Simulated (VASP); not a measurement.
# KMgH3 (P4/mmm) in VASP: further runs, part 2 of 2

VASP 6.6.1. Earlier steps stand in the parts before.

## 4. Single point, r2SCAN (strain +0.050 along x and y, +0.000 along z)

Contents of POSCAR:

```
KMgH3
1.0
    4.2262500000      0.0000000000      0.0000000000
    0.0000000000      4.2262500000      0.0000000000
    0.0000000000      0.0000000000      4.0250000000
K Mg H
1 1 3
Direct
    0.0000000000      0.0000000000      0.0000000000
    0.5000000000      0.5000000000      0.5000000000
    0.0000000000      0.5000000000      0.5000000000
    0.5000000000      0.0000000000      0.5000000000
    0.5000000000      0.5000000000      0.0000000000
```

Contents of INCAR.step1:

```
SYSTEM = KMgH3
  PREC = Accurate
  ENCUT = 520
  ISMEAR = 0
  SIGMA = 0.05
  LREAL = .FALSE.
  LASPH = .TRUE.
  NELM = 80
  NBANDS = 15
  GGA = PE
  ALGO = Normal
  EDIFF = 1E-4
  LWAVE = .TRUE.
  LCHARG = .FALSE.
```

Contents of INCAR.step2:

```
SYSTEM = KMgH3
  PREC = Accurate
  ENCUT = 520
  EDIFF = 1E-7
  ISMEAR = 0
  SIGMA = 0.05
  LREAL = .FALSE.
  LASPH = .TRUE.
  NELM = 80
  ALGO = Normal
  ISIF = 2
  LWAVE = .FALSE.
  LCHARG = .FALSE.
  METAGGA = R2SCAN
  LMIXTAU = .TRUE.
  NBANDS = 15
  ISTART = 1
```

Contents of KPOINTS:

```
regular mesh
0
G
  6 6 6
  0 0 0
```

Potentials or basis: VASP PAW PBE potentials, release 64 (K_sv, Mg, H).

Command:

```sh
$ cat potpaw_PBE.64/K_sv/POTCAR potpaw_PBE.64/Mg/POTCAR potpaw_PBE.64/H/POTCAR > POTCAR
$ cp INCAR.step1 INCAR
$ mpirun -np 1 vasp_std > vasp.out
$ cp INCAR.step2 INCAR
$ mpirun -np 1 vasp_std > vasp.out
```

OUTCAR:

```text
SYSTEM = KMgH3
   PREC = Accurate
   ENCUT = 520
   EDIFF = 1E-7
   ISMEAR = 0
   LREAL = .FALSE.
   LASPH = .TRUE.
   NELM = 80
   ISIF = 2
   METAGGA = R2SCAN
   ISTART = 1

 ion  position               nearest neighbor table
   1  0.000  0.000  0.000-   2 3.60   2 3.60   2 3.60   2 3.60   2 3.60   2 3.60   2 3.60   2 3.60

   2  0.500  0.500  0.500-   5 2.01   5 2.01   3 2.11   4 2.11   4 2.11   3 2.11   1 3.60   1 3.60
                             1 3.60   1 3.60   1 3.60   1 3.60   1 3.60   1 3.60
   3  0.000  0.500  0.500-   2 2.11   2 2.11
   4  0.500  0.000  0.500-   2 2.11   2 2.11
   5  0.500  0.500  0.000-   2 2.01   2 2.01

  LATTYP: Found a simple tetragonal cell.
 ALAT       =     4.2262500000
 C/A-ratio  =     0.9523809524

  Lattice vectors:

 A1 = (   4.2262500000,   0.0000000000,   0.0000000000)
 A2 = (   0.0000000000,   4.2262500000,   0.0000000000)
 A3 = (   0.0000000000,   0.0000000000,   4.0250000000)

Analysis of symmetry for initial positions (statically):
=====================================================================
 Subroutine PRICEL returns:
 Original cell was already a primitive cell.

 Routine SETGRP: Setting up the symmetry group for a
 simple tetragonal supercell.

 Subroutine GETGRP returns: Found 16 space group operations
 (whereof 16 operations were pure point group operations)
 out of a pool of 16 trial point group operations.

The static configuration has the point symmetry D_4h.

Analysis of symmetry for dynamics (positions and initial velocities):
=====================================================================
 Subroutine PRICEL returns:
 Original cell was already a primitive cell.

 Routine SETGRP: Setting up the symmetry group for a
 simple tetragonal supercell.

 Subroutine GETGRP returns: Found 16 space group operations
 (whereof 16 operations were pure point group operations)
 out of a pool of 16 trial point group operations.

The dynamic configuration has the point symmetry D_4h.
[... 138 lines left out ...]
  energy-cutoff  :      520.00
  volume of cell :       71.89
 maximum number of plane-waves:      1958
 NGX is ok and might be reduce to    32
   NGX = 15   NGY = 15   NGZ = 15

 number of electron      13.9999995 magnetization

 Free energy of the ion-electron system (eV)
  ---------------------------------------------------
  ext. energy  EPLUGINS =         0.00000000
  ---------------------------------------------------
  free energy    TOTEN  =       -22.20631838 eV

  energy without entropy =      -22.20631838  energy(sigma->0) =      -22.20631838

 E-fermi :  -0.5757     XC(G=0):  -8.3376

 val. band max:       -0.9025221166   @ k =   0.5000   0.0000   0.0000
 cond. band min:       1.8472970772   @ k =   0.5000   0.5000   0.5000
 fundamental gap:      2.7498191938
 Fermi energy:        -0.5757112374

 k-point     1 :       0.0000    0.0000    0.0000
  band No.  band energies     occupation
      1     -31.1510      2.00000
      2     -13.8508      2.00000
      3     -13.8508      2.00000
      4     -13.8232      2.00000
      5      -6.0349      2.00000
      6      -1.3431      2.00000
      7      -1.1974      2.00000
      8       4.9872      0.00000
      9       4.9872      0.00000
     10       5.7031      0.00000
     11       7.4498      0.00000
     12       7.9972      0.00000
     13       8.5401      0.00000
     14       8.8752      0.00000
[... 401 lines left out ...]
      2     -13.9636      2.00000
      3     -13.9479      2.00000
      4     -13.8249      2.00000
      5      -3.9923      2.00000
      6      -2.8431      2.00000
      7      -2.1449      2.00000
      8       3.9175      0.00000
      9       5.3005      0.00000
     10       5.6532      0.00000
     11       6.7142      0.00000
     12       7.4482      0.00000
     13       8.4321      0.00000
     14       8.5429      0.00000
     15       9.7301      0.00000

 [... further k-points ...]

------------------------ aborting loop because EDIFF is reached ----------------------------------------

  FORCE on cell =-STRESS in cart. coord.  units (eV):
  Direction    XX          YY          ZZ          XY          YZ          ZX
  --------------------------------------------------------------------------------------
  -------------------------------------------------------------------------------------
  Total       -1.9514850     -1.9514850     -1.1822794      0.0000000      0.0000000      0.0000000
  in kB      -43.4910163    -43.4910163    -26.3484134      0.0000000      0.0000000      0.0000000
  external PRESSURE =     -37.7768154 kB  Pullay stress =       0.0000000 kB

 VOLUME and BASIS-vectors are now :
 -----------------------------------------------------------------------------
  energy-cutoff  :      520.00
  volume of cell :       71.89
      direct lattice vectors                 reciprocal lattice vectors
     4.226250000  0.000000000  0.000000000     0.236616386  0.000000000  0.000000000
     0.000000000  4.226250000  0.000000000     0.000000000  0.236616386  0.000000000
     0.000000000  0.000000000  4.025000000     0.000000000  0.000000000  0.248447205

 POSITION                                       TOTAL-FORCE (eV/Angst)
 -----------------------------------------------------------------------------------
      0.00000      0.00000      0.00000         0.000000      0.000000      0.000000
      2.11313      2.11313      2.01250         0.000000      0.000000      0.000000
      0.00000      2.11313      2.01250         0.000000      0.000000      0.000000
      2.11313      0.00000      2.01250         0.000000      0.000000      0.000000
      2.11313      2.11313      0.00000         0.000000      0.000000      0.000000
 -----------------------------------------------------------------------------------
    total drift:                                0.000000     -0.000000      0.000000

  FREE ENERGIE OF THE ION-ELECTRON SYSTEM (eV)
  ---------------------------------------------------
  free  energy   TOTEN  =       -22.2063183774 eV

  energy  without entropy=      -22.2063183774  energy(sigma->0) =      -22.20631838
```

OUTCAR.step1:

```text
SYSTEM = KMgH3
   PREC = Accurate
   ENCUT = 520
   ISMEAR = 0
   LREAL = .FALSE.
   LASPH = .TRUE.
[... 668 lines left out ...]
      0.00000      2.11313      2.01250         0.000000      0.000000      0.000000
      2.11313      0.00000      2.01250         0.000000      0.000000      0.000000
      2.11313      2.11313      0.00000         0.000000      0.000000      0.000000
 -----------------------------------------------------------------------------------
    total drift:                                0.000000     -0.000000     -0.000000

  FREE ENERGIE OF THE ION-ELECTRON SYSTEM (eV)
  ---------------------------------------------------
  free  energy   TOTEN  =       -13.9248598400 eV

  energy  without entropy=      -13.9248598400  energy(sigma->0) =      -13.92485984
```

OSZICAR.step1:

```text
N       E                     dE             d eps       ncg     rms          rms(c)
DAV:   1     0.548172456377E+02    0.54817E+02   -0.57303E+03  1200   0.798E+02
DAV:   2    -0.118550958410E+02   -0.66672E+02   -0.62781E+02  1494   0.198E+02
DAV:   3    -0.149027445883E+02   -0.30476E+01   -0.30389E+01  1771   0.340E+01
DAV:   4    -0.150087198828E+02   -0.10598E+00   -0.10597E+00  1635   0.534E+00
DAV:   5    -0.150100235815E+02   -0.13037E-02   -0.13037E-02  1764   0.574E-01    0.586E+00
DAV:   6    -0.141728209192E+02    0.83720E+00   -0.42891E-01  1557   0.327E+00    0.345E+00
DAV:   7    -0.139133405392E+02    0.25948E+00   -0.64070E-01  1557   0.375E+00    0.108E+00
DAV:   8    -0.139233564723E+02   -0.10016E-01   -0.42924E-02  1496   0.129E+00    0.238E-01
DAV:   9    -0.139248744314E+02   -0.15180E-02   -0.31699E-03  1665   0.337E-01    0.150E-01
DAV:  10    -0.139248598400E+02    0.14591E-04   -0.17546E-04  1535   0.793E-02
   1 F= -.13924860E+02 E0= -.13924860E+02  d E =-.295543E-16
```

Wall time 1.9 min (1 thread of AMD EPYC 7R13 (Zen 3), shared host); peak memory 0.18 GiB.

Results:

| Item | Value |
| --- | --- |
| Free energy | -22.2063 eV |
| Pressure | -3.8 GPa |
| Band gap on the k mesh | 2.75 eV (least direct gap 4.59 eV) |

Levels at points of the mesh, in eV from the valence-band top:
```tsv
k point	band 5	band 6	band 7	band 8	band 9	band 10
(0.00, 0.00, 0.00)	-5.13	-0.44	-0.29	5.89	5.89	6.61
(0.50, 0.00, 0.00)	-3.75	-2.48	0.00	5.63	6.30	6.49
(0.50, 0.50, 0.00)	-2.83	-1.82	-1.82	4.18	6.48	7.82
(0.00, 0.00, 0.50)	-3.45	-2.57	0.00	5.76	5.76	6.52
(0.50, 0.00, 0.50)	-2.53	-1.98	-1.73	4.23	6.27	7.31
(0.50, 0.50, 0.50)	-2.02	-1.85	-1.85	2.75	5.99	5.99
```

Caveat: the cell differs from its parent crystal (strain +0.050 along x and y, +0.000 along z); the cell stands under tension; the PAW data sets were made with another functional, which shifts forces and pressure a little.

## 5. Single point, r2SCAN (strain +0.025 along x and y, +0.050 along z)

POSCAR: that of step 4 with these lines changed.

```diff
@@ -2,5 +2,5 @@
 1.0
-    4.2262500000      0.0000000000      0.0000000000
-    0.0000000000      4.2262500000      0.0000000000
-    0.0000000000      0.0000000000      4.0250000000
+    4.1256250000      0.0000000000      0.0000000000
+    0.0000000000      4.1256250000      0.0000000000
+    0.0000000000      0.0000000000      4.2262500000
 K Mg H
```

Contents of INCAR.step1:

```
SYSTEM = KMgH3
ALGO = Normal
EDIFF = 1E-4
ENCUT = 520
GGA = PE
ISMEAR = 0
LASPH = .True.
LCHARG = .False.
LREAL = .False.
LWAVE = .True.
NBANDS = 15
NELM = 60
PREC = Accurate
SIGMA = 0.05
```

Contents of INCAR.step2:

```
SYSTEM = KMgH3
ALGO = Normal
EDIFF = 1E-6
ENCUT = 520
ISIF = 2
ISMEAR = 0
ISTART = 1
LASPH = .True.
LCHARG = .False.
LMIXTAU = .True.
LREAL = .False.
LWAVE = .False.
METAGGA = R2SCAN
NBANDS = 15
NELM = 60
PREC = Accurate
SIGMA = 0.05
```

Contents of KPOINTS:

```
k-points
0
Gamma
  6 6 6
  0 0 0
```

Potentials or basis: VASP PAW PBE potentials, release 64 (K_sv, Mg, H).

Command:

```sh
$ cat potpaw_PBE.64/K_sv/POTCAR potpaw_PBE.64/Mg/POTCAR potpaw_PBE.64/H/POTCAR > POTCAR
$ cp INCAR.step1 INCAR
$ mpirun -np 1 vasp_std > vasp.out
$ cp INCAR.step2 INCAR
$ mpirun -np 1 vasp_std > vasp.out
```

OUTCAR:

```text
SYSTEM = KMgH3
   EDIFF = 1E-6
   ENCUT = 520
   ISIF = 2
   ISMEAR = 0
   ISTART = 1
   LASPH = .True.
   LREAL = .False.
   METAGGA = R2SCAN
   NELM = 60
   PREC = Accurate

 ion  position               nearest neighbor table
   1  0.000  0.000  0.000-   2 3.60   2 3.60   2 3.60   2 3.60   2 3.60   2 3.60   2 3.60   2 3.60

   2  0.500  0.500  0.500-   3 2.06   4 2.06   4 2.06   3 2.06   5 2.11   5 2.11   1 3.60   1 3.60
                             1 3.60   1 3.60   1 3.60   1 3.60   1 3.60   1 3.60
   3  0.000  0.500  0.500-   2 2.06   2 2.06
   4  0.500  0.000  0.500-   2 2.06   2 2.06
   5  0.500  0.500  0.000-   2 2.11   2 2.11

  LATTYP: Found a simple tetragonal cell.
 ALAT       =     4.1256250000
 C/A-ratio  =     1.0243902439

  Lattice vectors:

 A1 = (   4.1256250000,   0.0000000000,   0.0000000000)
 A2 = (   0.0000000000,   4.1256250000,   0.0000000000)
 A3 = (   0.0000000000,   0.0000000000,   4.2262500000)

Analysis of symmetry for initial positions (statically):
=====================================================================
[... 198 lines left out ...]
     11       7.5823      0.00000
     12       7.8468      0.00000
     13       8.7033      0.00000
     14       8.7033      0.00000
[... 401 lines left out ...]
      2     -13.9863      2.00000
      3     -13.9303      2.00000
      4     -13.8160      2.00000
      5      -3.9635      2.00000
      6      -2.9737      2.00000
      7      -2.1128      2.00000
      8       3.8136      0.00000
      9       5.3139      0.00000
     10       5.9266      0.00000
     11       6.9916      0.00000
     12       7.5160      0.00000
     13       8.4708      0.00000
     14       8.4954      0.00000
     15       9.9396      0.00000

 [... further k-points ...]

------------------------ aborting loop because EDIFF is reached ----------------------------------------

  FORCE on cell =-STRESS in cart. coord.  units (eV):
  Direction    XX          YY          ZZ          XY          YZ          ZX
  --------------------------------------------------------------------------------------
  -------------------------------------------------------------------------------------
  Total       -1.6065631     -1.6065631     -1.9679088      0.0000000      0.0000000      0.0000000
  in kB      -35.7827482    -35.7827482    -43.8309477      0.0000000      0.0000000      0.0000000
  external PRESSURE =     -38.4654814 kB  Pullay stress =       0.0000000 kB

 VOLUME and BASIS-vectors are now :
 -----------------------------------------------------------------------------
  energy-cutoff  :      520.00
  volume of cell :       71.93
      direct lattice vectors                 reciprocal lattice vectors
     4.125625000  0.000000000  0.000000000     0.242387517  0.000000000  0.000000000
     0.000000000  4.125625000  0.000000000     0.000000000  0.242387517  0.000000000
     0.000000000  0.000000000  4.226250000     0.000000000  0.000000000  0.236616386

 POSITION                                       TOTAL-FORCE (eV/Angst)
 -----------------------------------------------------------------------------------
      0.00000      0.00000      0.00000         0.000000      0.000000      0.000000
      2.06281      2.06281      2.11313         0.000000      0.000000      0.000000
      0.00000      2.06281      2.11313         0.000000      0.000000      0.000000
      2.06281      0.00000      2.11313         0.000000      0.000000      0.000000
      2.06281      2.06281      0.00000         0.000000      0.000000      0.000000
 -----------------------------------------------------------------------------------
    total drift:                                0.000000     -0.000000      0.000000

  FREE ENERGIE OF THE ION-ELECTRON SYSTEM (eV)
  ---------------------------------------------------
  free  energy   TOTEN  =       -22.2147458949 eV

  energy  without entropy=      -22.2147458949  energy(sigma->0) =      -22.21474589
```

Wall time 93 s (1 thread of AMD EPYC 7R13 (Zen 3), shared host); peak memory 0.18 GiB.

Results:

```yaml
Free_energy: -22.2147 eV
Pressure: -3.8 GPa
Band_gap_on_the_k_mesh: 2.73 eV (least direct gap 4.59 eV)
```

Caveat: the cell differs from its parent crystal (strain +0.025 along x and y, +0.050 along z); the cell stands under tension; the PAW data sets were made with another functional, which shifts forces and pressure a little. A k mesh can miss the band edges.

## 6. Single point, r2SCAN (strain +0.050 along x and y, +0.025 along z)

POSCAR: that of step 5 with these lines changed.

```diff
@@ -2,5 +2,5 @@
 1.0
-    4.1256250000      0.0000000000      0.0000000000
-    0.0000000000      4.1256250000      0.0000000000
-    0.0000000000      0.0000000000      4.2262500000
+    4.2262500000      0.0000000000      0.0000000000
+    0.0000000000      4.2262500000      0.0000000000
+    0.0000000000      0.0000000000      4.1256250000
 K Mg H
```

Contents of INCAR.step1:

```
SYSTEM = KMgH3
PREC = Accurate ; ENCUT = 520
ISMEAR = 0 ; SIGMA = 0.05
LREAL = .False. ; LASPH = .True.
NELM = 60 ; NBANDS = 15
GGA = PE ; ALGO = Normal
EDIFF = 1E-4 ; LWAVE = .True.
LCHARG = .False.
```

Contents of INCAR.step2:

```
SYSTEM = KMgH3
PREC = Accurate ; ENCUT = 520
EDIFF = 1E-6 ; ISMEAR = 0
SIGMA = 0.05 ; LREAL = .False.
LASPH = .True. ; NELM = 60
ALGO = Normal ; ISIF = 2
LWAVE = .False. ; LCHARG = .True.
METAGGA = R2SCAN ; LMIXTAU = .True.
LELF = .True. ; LVHAR = .True.
NBANDS = 15 ; ISTART = 1
```

Contents of KPOINTS:

```
Automatic mesh
0
Gamma
  6 6 6
  0 0 0
```

Potentials or basis: VASP PAW PBE potentials, release 64 (K_sv, Mg, H).

Command:

```sh
$ cat potpaw_PBE.64/K_sv/POTCAR potpaw_PBE.64/Mg/POTCAR potpaw_PBE.64/H/POTCAR > POTCAR
$ cp INCAR.step1 INCAR
$ mpirun -np 1 vasp_std > vasp.out
$ cp INCAR.step2 INCAR
$ mpirun -np 1 vasp_std > vasp.out
```

Run time: 96 s. Hardware: 1 thread of AMD EPYC 7R13 (Zen 3), shared host; peak memory 0.18 GiB.

The run converged. Its results:

```yaml
Free_energy: -22.1707 eV
Pressure: -4.4 GPa
Band_gap_on_the_k_mesh: 2.66 eV (least direct gap 4.50 eV)
```

Stress tensor (GPa, compression positive):
```
-4.63  0.00  0.00
 0.00 -4.63  0.00
 0.00  0.00 -3.87
```

Levels at points of the mesh, in eV from the valence-band top:
| k point | band 3 | band 4 | band 5 | band 6 | band 7 | band 8 | band 9 | band 10 | band 11 | band 12 |
| --- | --- | --- | --- | --- | --- | --- | --- | --- | --- | --- |
| (0.00, 0.00, 0.00) | -12.98 | -12.97 | -5.05 | -0.39 | -0.31 | 5.92 | 5.92 | 6.26 | 8.43 | 8.69 |
| (0.50, 0.00, 0.00) | -12.97 | -12.95 | -3.65 | -2.45 | 0.00 | 5.72 | 6.04 | 6.50 | 7.67 | 8.72 |
| (0.50, 0.50, 0.00) | -13.09 | -12.94 | -2.68 | -1.81 | -1.81 | 4.17 | 6.28 | 7.63 | 7.63 | 8.25 |
| (0.00, 0.00, 0.50) | -12.96 | -12.96 | -3.51 | -2.49 | 0.00 | 5.78 | 5.78 | 6.51 | 7.59 | 8.73 |
| (0.50, 0.00, 0.50) | -13.08 | -12.95 | -2.54 | -1.89 | -1.76 | 4.20 | 6.17 | 7.39 | 7.45 | 8.01 |
| (0.50, 0.50, 0.50) | -13.06 | -13.06 | -1.93 | -1.84 | -1.84 | 2.66 | 5.95 | 5.95 | 6.03 | 10.44 |

Caveat: the cell differs from its parent crystal (strain +0.050 along x and y, +0.025 along z); the cell stands under tension; the PAW data sets were made with another functional, which shifts forces and pressure a little.

## 7. Overview

```tsv
cell	gap on the mesh (eV)	pressure (GPa)
a = 4.025, b = 4.025, c = 4.226 Å, 5 atoms	2.90	-2.5
a = 4.126, b = 4.126, c = 4.025 Å, 5 atoms	2.90	-2.6
a = 4.226, b = 4.226, c = 4.025 Å, 5 atoms	2.75	-3.8
a = 4.126, b = 4.126, c = 4.226 Å, 5 atoms	2.73	-3.8
a = 4.226, b = 4.226, c = 4.126 Å, 5 atoms	2.66	-4.4
```

Alike in all rows: task single point; level r2SCAN; potentials or basis VASP PAW PBE potentials, release 64 (K_sv, Mg, H); no spin polarisation; k mesh 6 × 6 × 6; cutoff (eV) 520; smearing gaussian 0.05 eV.

Caveats: the PAW data sets were made with another functional, which shifts forces and pressure a little; the cell stands under tension (at least some runs).

Absolute energies hang on the potentials; compare differences alone.
